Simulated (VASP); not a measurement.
# MnBi2Te4: structure and properties in VASP, part 8 of 8

What structure does MnBi2Te4 take at this level, and what are its properties? The start is a cell from a database of measured crystal structures.

VASP 6.6.1, plane waves and PAW; the level of theory is named at each step.

Still holding for the runs below: The cell holds one magnetic atom, so no antiferromagnetic order fits into it. Experiment finds antiferromagnetic order in this phase (below 24.5 K, arxiv:2002.07390), so this ferromagnetic run describes another state. The valence top and the conduction bottom belong to opposite spins.

So far. Step 14 (Volume scan with PBEsol + U, volume scale 1.06): The pressure falls from -1.97 to -2.79 GPa. The parabola predicted -2.77 GPa, +0.03 GPa off. Step 16 (Fit for PBEsol + U): The fitted volume lies +0.19 % from the relaxed one. At a finite cutoff and mesh the minimum of the energy and the zero of the stress don't quite coincide, and the relaxation stops at a threshold. The relaxed cell has a = 4.323, c = 40.356 Å (conventional setting).

### Step 17. Electric field gradients (PBEsol + U)

This step: PBEsol, DFT+U (Mn d 5 eV), spin-polarised from a ferromagnetic start; plane waves and PAW (Mn_pv, Bi_d, Te) (VASP 6.6.1).

Field gradients probe how far the charge around each nucleus departs from cubic symmetry; LASPH keeps the non-spherical terms inside the spheres.

The input, INCAR:

```
SYSTEM = MnBi2Te4
PREC = Accurate
ENCUT = 400
EDIFF = 1E-07
NELM = 100
ISMEAR = 0
SIGMA = 0.05
LREAL = .FALSE.
ALGO = Normal
GGA = PS
NBANDS = 48
ISPIN = 2
MAGMOM = 4.584 0.024 0.024 0.016 0.016 -0.011 -0.011
LDAU = .TRUE.
LDAUTYPE = 2
LDAUL = 2 -1 -1
LDAUU = 5 0 0
LDAUJ = 0 0 0
LDAUPRINT = 1
LASPH = .TRUE.
LMAXMIX = 4
LORBIT = 11
LWAVE = .FALSE.
LCHARG = .FALSE.
KPAR = 4
LEFG = .TRUE.
```

The input, POSCAR:

```
MnBi2Te4
1.0
   -4.3234779363      0.0000000000      0.0000000000
    2.1617389681     -3.7442417255      0.0000000000
    2.1617389681      1.2480805752     13.4519635683
Mn Bi Te
1 2 4
Direct
    0.0000000000      0.0000000000      0.0000000000
    0.8481508342      0.4240754171      0.2722262512
    0.1518491658      0.5759245829      0.7277737488
    0.2674947544      0.1337473772      0.4012421316
    0.7325052456      0.8662526228      0.5987578684
    0.5888545561      0.2944272781      0.8832818342
    0.4111454439      0.7055727219      0.1167181658
```

The input, KPOINTS:

```
Automatic mesh
0
Gamma
6 6 6
0 0 0
```

Potentials, in the order of the species: Mn_pv, Bi_d and Te (PBE family, release 64).

The run is started by

```sh
$ mpirun -np 4 vasp_std
```

The program printed:

```text
[... set-up lines as in an earlier step ...]
 entering main loop
       N       E                     dE             d eps       ncg     rms          rms(c)
[... 12 cycles as in an earlier step ...]
DAV:  13    -0.318582379482E+02   -0.22520E-04   -0.11993E-04  7008   0.389E-02    0.242E-02
DAV:  14    -0.318582400977E+02   -0.21495E-05   -0.73793E-06  7496   0.140E-02    0.189E-02
DAV:  15    -0.318582437207E+02   -0.36230E-05   -0.39179E-06  6848   0.713E-03    0.978E-03
DAV:  16    -0.318582466360E+02   -0.29153E-05   -0.17482E-06  6960   0.574E-03    0.508E-03
DAV:  17    -0.318582469698E+02   -0.33382E-06   -0.31523E-07  6568   0.215E-03    0.358E-03
DAV:  18    -0.318582472348E+02   -0.26496E-06   -0.88502E-08  5016   0.144E-03    0.219E-03
DAV:  19    -0.318582473692E+02   -0.13438E-06   -0.12004E-07  5544   0.121E-03    0.105E-03
DAV:  20    -0.318582473667E+02    0.24847E-08   -0.16822E-08  3784   0.694E-04
ion   1
     0.0000000     0.0000000     0.0000000     0.0309958    -0.0000000     0.0000000
     0.0000442     0.0000000     0.0000000     0.0309958    -0.0000000     0.0000000
     0.0000608     0.0000000     0.0000000     0.0309958    -0.0000000     0.0000000
     0.0000838     0.0000000     0.0000000     0.0309958    -0.0000000     0.0000000
     0.0001154     0.0000000     0.0000000     0.0309958    -0.0000000     0.0000000

     0.0000000     0.0000002     0.0000000    -3.9339238    -0.0000001     0.0000001
     0.0000442     0.0000002     0.0000000    -3.9338588    -0.0000001     0.0000001
     0.0000608     0.0000002     0.0000000    -3.9338207    -0.0000001     0.0000001
     0.0000838     0.0000002     0.0000000    -3.9337578    -0.0000001     0.0000001
     0.0001154     0.0000002     0.0000000    -3.9336548    -0.0000001     0.0000001

ion   2
     0.0000000     0.0000000     0.0000000     0.2397617    -0.0000000     0.0000000
     0.0000690     0.0000000     0.0000000     0.2397617    -0.0000000     0.0000000
     0.0000950     0.0000000     0.0000000     0.2397617    -0.0000000     0.0000000
     0.0001308     0.0000000     0.0000000     0.2397616    -0.0000000     0.0000000
     0.0001801     0.0000000     0.0000000     0.2397616    -0.0000000     0.0000000

     0.0000000     0.0000001     0.0000000   -23.2724490    -0.0000001     0.0000001
     0.0000690     0.0000001     0.0000000   -23.2201513    -0.0000001     0.0000001
     0.0000950     0.0000001     0.0000000   -23.1955914    -0.0000001     0.0000001
     0.0001308     0.0000001     0.0000000   -23.1583877    -0.0000001     0.0000001
     0.0001801     0.0000001     0.0000000   -23.1022785    -0.0000001     0.0000001

ion   3
     0.0000000     0.0000000     0.0000000     0.2397617    -0.0000000     0.0000000
     0.0000690     0.0000000     0.0000000     0.2397617    -0.0000000     0.0000000
     0.0000950     0.0000000     0.0000000     0.2397617    -0.0000000     0.0000000
     0.0001308     0.0000000     0.0000000     0.2397616    -0.0000000     0.0000000
     0.0001801     0.0000000     0.0000000     0.2397616    -0.0000000     0.0000000

     0.0000000     0.0000001     0.0000000   -23.2724490    -0.0000001     0.0000001
     0.0000690     0.0000001     0.0000000   -23.2201513    -0.0000001     0.0000001
     0.0000950     0.0000001     0.0000000   -23.1955914    -0.0000001     0.0000001
     0.0001308     0.0000001     0.0000000   -23.1583877    -0.0000001     0.0000001
     0.0001801     0.0000001     0.0000000   -23.1022785    -0.0000001     0.0000001

ion   4
     0.0000000     0.0000000     0.0000000    -0.0365964    -0.0000000     0.0000000
     0.0000585     0.0000000     0.0000000    -0.0365964    -0.0000000     0.0000000
     0.0000806     0.0000000     0.0000000    -0.0365964    -0.0000000     0.0000000
     0.0001110     0.0000000     0.0000000    -0.0365964    -0.0000000     0.0000000
     0.0001528     0.0000000     0.0000000    -0.0365964    -0.0000000     0.0000000

     0.0000000     0.0000000     0.0000000   -10.5971131    -0.0000000     0.0000000
     0.0000585     0.0000000     0.0000000   -10.5939355    -0.0000000     0.0000000
     0.0000806     0.0000000     0.0000000   -10.5922163    -0.0000000     0.0000000
     0.0001110     0.0000000     0.0000000   -10.5894636    -0.0000000     0.0000000
     0.0001528     0.0000000     0.0000000   -10.5850736    -0.0000000     0.0000000

ion   5
     0.0000000     0.0000000     0.0000000    -0.0365964    -0.0000000     0.0000000
     0.0000585     0.0000000     0.0000000    -0.0365964    -0.0000000     0.0000000
     0.0000806     0.0000000     0.0000000    -0.0365964    -0.0000000     0.0000000
     0.0001110     0.0000000     0.0000000    -0.0365964    -0.0000000     0.0000000
     0.0001528     0.0000000     0.0000000    -0.0365964    -0.0000000     0.0000000

     0.0000000     0.0000000     0.0000000   -10.5971131    -0.0000000     0.0000000
     0.0000585     0.0000000     0.0000000   -10.5939355    -0.0000000     0.0000000
     0.0000806     0.0000000     0.0000000   -10.5922163    -0.0000000     0.0000000
     0.0001110     0.0000000     0.0000000   -10.5894636    -0.0000000     0.0000000
     0.0001528     0.0000000     0.0000000   -10.5850736    -0.0000000     0.0000000

ion   6
     0.0000000     0.0000000     0.0000000    -0.3082467    -0.0000000     0.0000000
     0.0000585     0.0000000     0.0000000    -0.3082467    -0.0000000     0.0000000
     0.0000806     0.0000000     0.0000000    -0.3082467    -0.0000000     0.0000000
     0.0001110     0.0000000     0.0000000    -0.3082467    -0.0000000     0.0000000
     0.0001528     0.0000000     0.0000000    -0.3082467    -0.0000000     0.0000000

     0.0000000     0.0000000     0.0000000   -47.6348520    -0.0000000     0.0000000
     0.0000585     0.0000000     0.0000000   -47.6240507    -0.0000000     0.0000000
     0.0000806     0.0000000     0.0000000   -47.6183588    -0.0000000     0.0000000
     0.0001110     0.0000000     0.0000000   -47.6093359    -0.0000000     0.0000000
     0.0001528     0.0000000     0.0000000   -47.5950935    -0.0000000     0.0000000

ion   7
     0.0000000     0.0000000     0.0000000    -0.3082467    -0.0000000     0.0000000
     0.0000585     0.0000000     0.0000000    -0.3082467    -0.0000000     0.0000000
     0.0000806     0.0000000     0.0000000    -0.3082467    -0.0000000     0.0000000
     0.0001110     0.0000000     0.0000000    -0.3082467    -0.0000000     0.0000000
     0.0001528     0.0000000     0.0000000    -0.3082467    -0.0000000     0.0000000

     0.0000000     0.0000000     0.0000000   -47.6348520    -0.0000000     0.0000000
     0.0000585     0.0000000     0.0000000   -47.6240507    -0.0000000     0.0000000
     0.0000806     0.0000000     0.0000000   -47.6183588    -0.0000000     0.0000000
     0.0001110     0.0000000     0.0000000   -47.6093359    -0.0000000     0.0000000
     0.0001528     0.0000000     0.0000000   -47.5950935    -0.0000000     0.0000000

   1 F= -.31858247E+02 E0= -.31858247E+02  d E =-.129523E-10  mag=     5.0001
```

Run time: 3.2 min. Hardware: 4 MPI ranks of Intel Xeon Platinum 8375C at 2.90GHz (Ice Lake), shared host; peak memory 2.1 GiB.

From OUTCAR (step 17):

```text
   NELECT =      67.0000    total number of electrons

atom =   1  type =  1  l = 2

 onsite density matrix

spin component  1

spin component  2

 occupancies and eigenvectors

  o =  0.0110  v =  0.0000  0.0000  0.0000  0.0000  0.0000 -0.0000  0.0000 -1.0000  0.0000 -0.0000      0.0000  0.0000  0.0000  0.0000  0.0000  0.0000  0.0000  0.0000  0.0000  0.0000
  o =  0.0113  v =  0.0000  0.0000  0.0000  0.0000  0.0000 -0.5281 -0.4507 -0.0000  0.3961  0.6009      0.0000  0.0000  0.0000  0.0000  0.0000  0.0000  0.0000  0.0000  0.0000  0.0000
  o =  0.0113  v =  0.0000  0.0000  0.0000  0.0000  0.0000 -0.6009  0.3961  0.0000  0.4507 -0.5281      0.0000  0.0000  0.0000  0.0000  0.0000  0.0000  0.0000  0.0000  0.0000  0.0000
  o =  0.0723  v =  0.0000  0.0000  0.0000  0.0000  0.0000  0.1216 -0.7834  0.0000  0.1621 -0.5875      0.0000  0.0000  0.0000  0.0000  0.0000  0.0000  0.0000  0.0000  0.0000  0.0000
  o =  0.0723  v =  0.0000  0.0000  0.0000  0.0000  0.0000 -0.5875 -0.1621  0.0000 -0.7834 -0.1216      0.0000  0.0000  0.0000  0.0000  0.0000  0.0000  0.0000  0.0000  0.0000  0.0000
  o =  0.9335  v =  0.5759  0.3908  0.0000 -0.3634 -0.6193  0.0000  0.0000  0.0000  0.0000  0.0000      0.0000  0.0000  0.0000  0.0000  0.0000  0.0000  0.0000  0.0000  0.0000  0.0000
  o =  0.9335  v =  0.6193 -0.3634  0.0000 -0.3908  0.5759  0.0000  0.0000  0.0000  0.0000  0.0000      0.0000  0.0000  0.0000  0.0000  0.0000  0.0000  0.0000  0.0000  0.0000  0.0000
  o =  0.9343  v =  0.0000 -0.0000 -1.0000 -0.0000  0.0000  0.0000  0.0000  0.0000  0.0000  0.0000      0.0000  0.0000  0.0000  0.0000  0.0000  0.0000  0.0000  0.0000  0.0000  0.0000
  o =  0.9441  v =  0.1312 -0.8198  0.0000  0.2079 -0.5172  0.0000  0.0000  0.0000  0.0000  0.0000      0.0000  0.0000  0.0000  0.0000  0.0000  0.0000  0.0000  0.0000  0.0000  0.0000
  o =  0.9441  v = -0.5172 -0.2079  0.0000 -0.8198 -0.1312  0.0000  0.0000  0.0000  0.0000  0.0000      0.0000  0.0000  0.0000  0.0000  0.0000  0.0000  0.0000  0.0000  0.0000  0.0000

 E-fermi :   6.5469

 spin component 1
 k-point     1 :       0.0000    0.0000    0.0000
  band No.  band energies     occupation
    ...
     32       5.4246      1.00000
     33       5.4246      1.00000
     34       5.5304      1.00000
     35       5.5304      1.00000
     36       6.3225      1.00000
     37       6.7470      0.00000
     38       7.5155      0.00000
     39       7.5155      0.00000
     40       7.6059      0.00000
     41       7.7276      0.00000
    ...

 k-point     5 :       0.0000    0.1667    0.0000
  band No.  band energies     occupation
    ...
     32       5.0726      1.00000
     33       5.0995      1.00000
     34       5.2604      1.00000
     35       5.7046      1.00000
     36       5.9874      1.00000
     37       7.3118      0.00000
     38       7.6652      0.00000
     39       7.8132      0.00000
     40       7.9827      0.00000
     41       8.3435      0.00000
    ...

  Total       -0.0431197     -0.0431197     -0.0635601     -0.0000000     -0.0000000      0.0000000
  in kB       -0.3172516     -0.3172516     -0.4676407     -0.0000000     -0.0000000      0.0000000
  external PRESSURE =      -0.3673813 kB  Pullay stress =       0.0000000 kB

 POSITION                                       TOTAL-FORCE (eV/Angst)
 -----------------------------------------------------------------------------------
      0.00000      0.00000      0.00000        -0.000000      0.000000     -0.000000
     -2.16174     -1.24808      3.66198         0.000000     -0.000000     -0.005751
      2.16174     -1.24808      9.78999        -0.000000      0.000000      0.005751
     -0.00000      0.00000      5.39749        -0.000000      0.000000      0.001562
     -0.00000     -2.49616      8.05447         0.000000     -0.000000     -0.001562
      0.00000     -0.00000     11.88188        -0.000000      0.000000      0.000018
     -0.00000     -2.49616      1.57009         0.000000     -0.000000     -0.000018
 -----------------------------------------------------------------------------------
    total drift:                               -0.000000      0.000000     -0.000000

  FREE ENERGIE OF THE ION-ELECTRON SYSTEM (eV)
  ---------------------------------------------------
  free  energy   TOTEN  =       -31.8582473667 eV

  energy  without entropy=      -31.8582473667  energy(sigma->0) =      -31.85824737

 Electric field gradients after diagonalization (V/A^2)
 (convention: |V_zz| > |V_xx| > |V_yy|)
----------------------------------------------------------------------
 ion       V_xx      V_yy      V_zz     asymmetry (V_yy - V_xx)/ V_zz
----------------------------------------------------------------------
   1      -2.465    -2.443     4.908       0.005
   2     -14.654   -14.647    29.301       0.000
   3     -14.654   -14.647    29.301       0.000
   4      -6.650    -6.650    13.300       0.000
   5      -6.650    -6.650    13.300       0.000
   6     -29.997   -29.996    59.993       0.000
   7     -29.997   -29.996    59.993       0.000
----------------------------------------------------------------------

[... 15 parts as in an earlier step ...]

[... 10 further parts left out ...]
```

Numbers from this step:

| Item | Value |
| --- | --- |
| electronic steps | 20 |
| free energy (TOTEN) | -31.86 eV |
| Fermi energy | 6.547 eV |
| pressure | -0.03674 GPa |
| least direct gap on the k-mesh, within one spin | 0.4245 eV |
| gap on the k-mesh | 0.4018 eV |

Electric field gradients, by row:

| atom | Vxx (V/Å²) | Vyy (V/Å²) | Vzz (V/Å²) | asymmetry |
| --- | --- | --- | --- | --- |
| Mn1 | -2.465 | -2.443 | 4.908 | 0.005 |
| Bi2 | -14.65 | -14.65 | 29.3 | 0 |
| Bi3 | -14.65 | -14.65 | 29.3 | 0 |
| Te4 | -6.65 | -6.65 | 13.3 | 0 |
| Te5 | -6.65 | -6.65 | 13.3 | 0 |
| Te6 | -30 | -30 | 59.99 | 0 |
| Te7 | -30 | -30 | 59.99 | 0 |

The largest gradient, 59.99 V/Å², sits on Te6 and like sites; the stable nuclei of Te have no quadrupole moment in their ground state, so NMR and NQR don't see it.

### Step 18. What came out

| Item | Value |
| --- | --- |
| relaxed volume | 31.11 Å³/atom |
| relaxed conventional cell a, b, c | 4.323, 4.323, 40.356 Å; angles 90.0, 90.0, 120.0° |
| space group after relaxing, within 0.02 Å | R-3m (No. 166) |
| moment of the cell (6×6×6 mesh) | 5.00 μB |
| largest site moment (6×6×6 mesh) | 4.58 μB on Mn1 |
| band gap | 0.402 eV, between opposite spins |
| gap among the points of the DOS mesh alone, an upper bound | 0.399 eV |
| shallowest level of the frozen cores | Te6 4d, 36.3 eV deep |
| bulk modulus from the fit | 53.6 GPa |
| volume from the fit | 31.2 Å³/atom |
| largest field gradient Vzz | 59.99 V/Å² on Te6 |

What this shows: With PBEsol + U, MnBi2Te4 relaxes to 31.11 Å³/atom in space group R-3m, has a gap of 0.402 eV between states of opposite spin, keeps moments of up to 4.58 μB (6×6×6 mesh) and has a bulk modulus of 53.6 GPa at fixed shape and positions, an upper bound. Against the listed cell the volume lies -1.8 % (a -0.2 %, c -1.4 %). Band structure (PBEsol + U), spin up: On this path the gap is direct, 0.42 eV, with the valence top at Γ and the conduction bottom at Γ. Band structure (PBEsol + U), spin down: On this path the gap is direct, 0.52 eV, with the valence top at Γ and the conduction bottom at Γ. Spin-orbit coupling is left out, and with elements this heavy it would split and shift bands near the edges, and it can change the kind of a small gap. Only the typed magnetic starts were tried, so the magnetic ground state may differ and with it the other results. Only ferromagnetic starts were used, while the crystal orders antiferromagnetically, so what depends on the order belongs to another state. The bonds form layers, and without a dispersion term the spacing between them, and what depends on it, is unreliable. No search among competing phases was made, and a listed structure need not be the one stable at ambient conditions. All values are for a static lattice at zero temperature.

[Lines on the potential files, build, host, timing and source positions are cut from VASP's logs without a mark.]

[Logs are printed without paths, hosts, clocks, repeated set-up lines and the standing remarks that a program may print on its own settings, such as how far it seeks lower states.]

[Hosts, paths, dates, database ids (printed as entryN), source tags and the programs' standing remarks are cut or masked in the printed files.]

[A measured line is paired with the nearest computed mode of its activity, which favours agreement.]

[In band tables of VASP the shares of atoms and orbitals are scaled to a sum of 1 inside the atoms' spheres.]
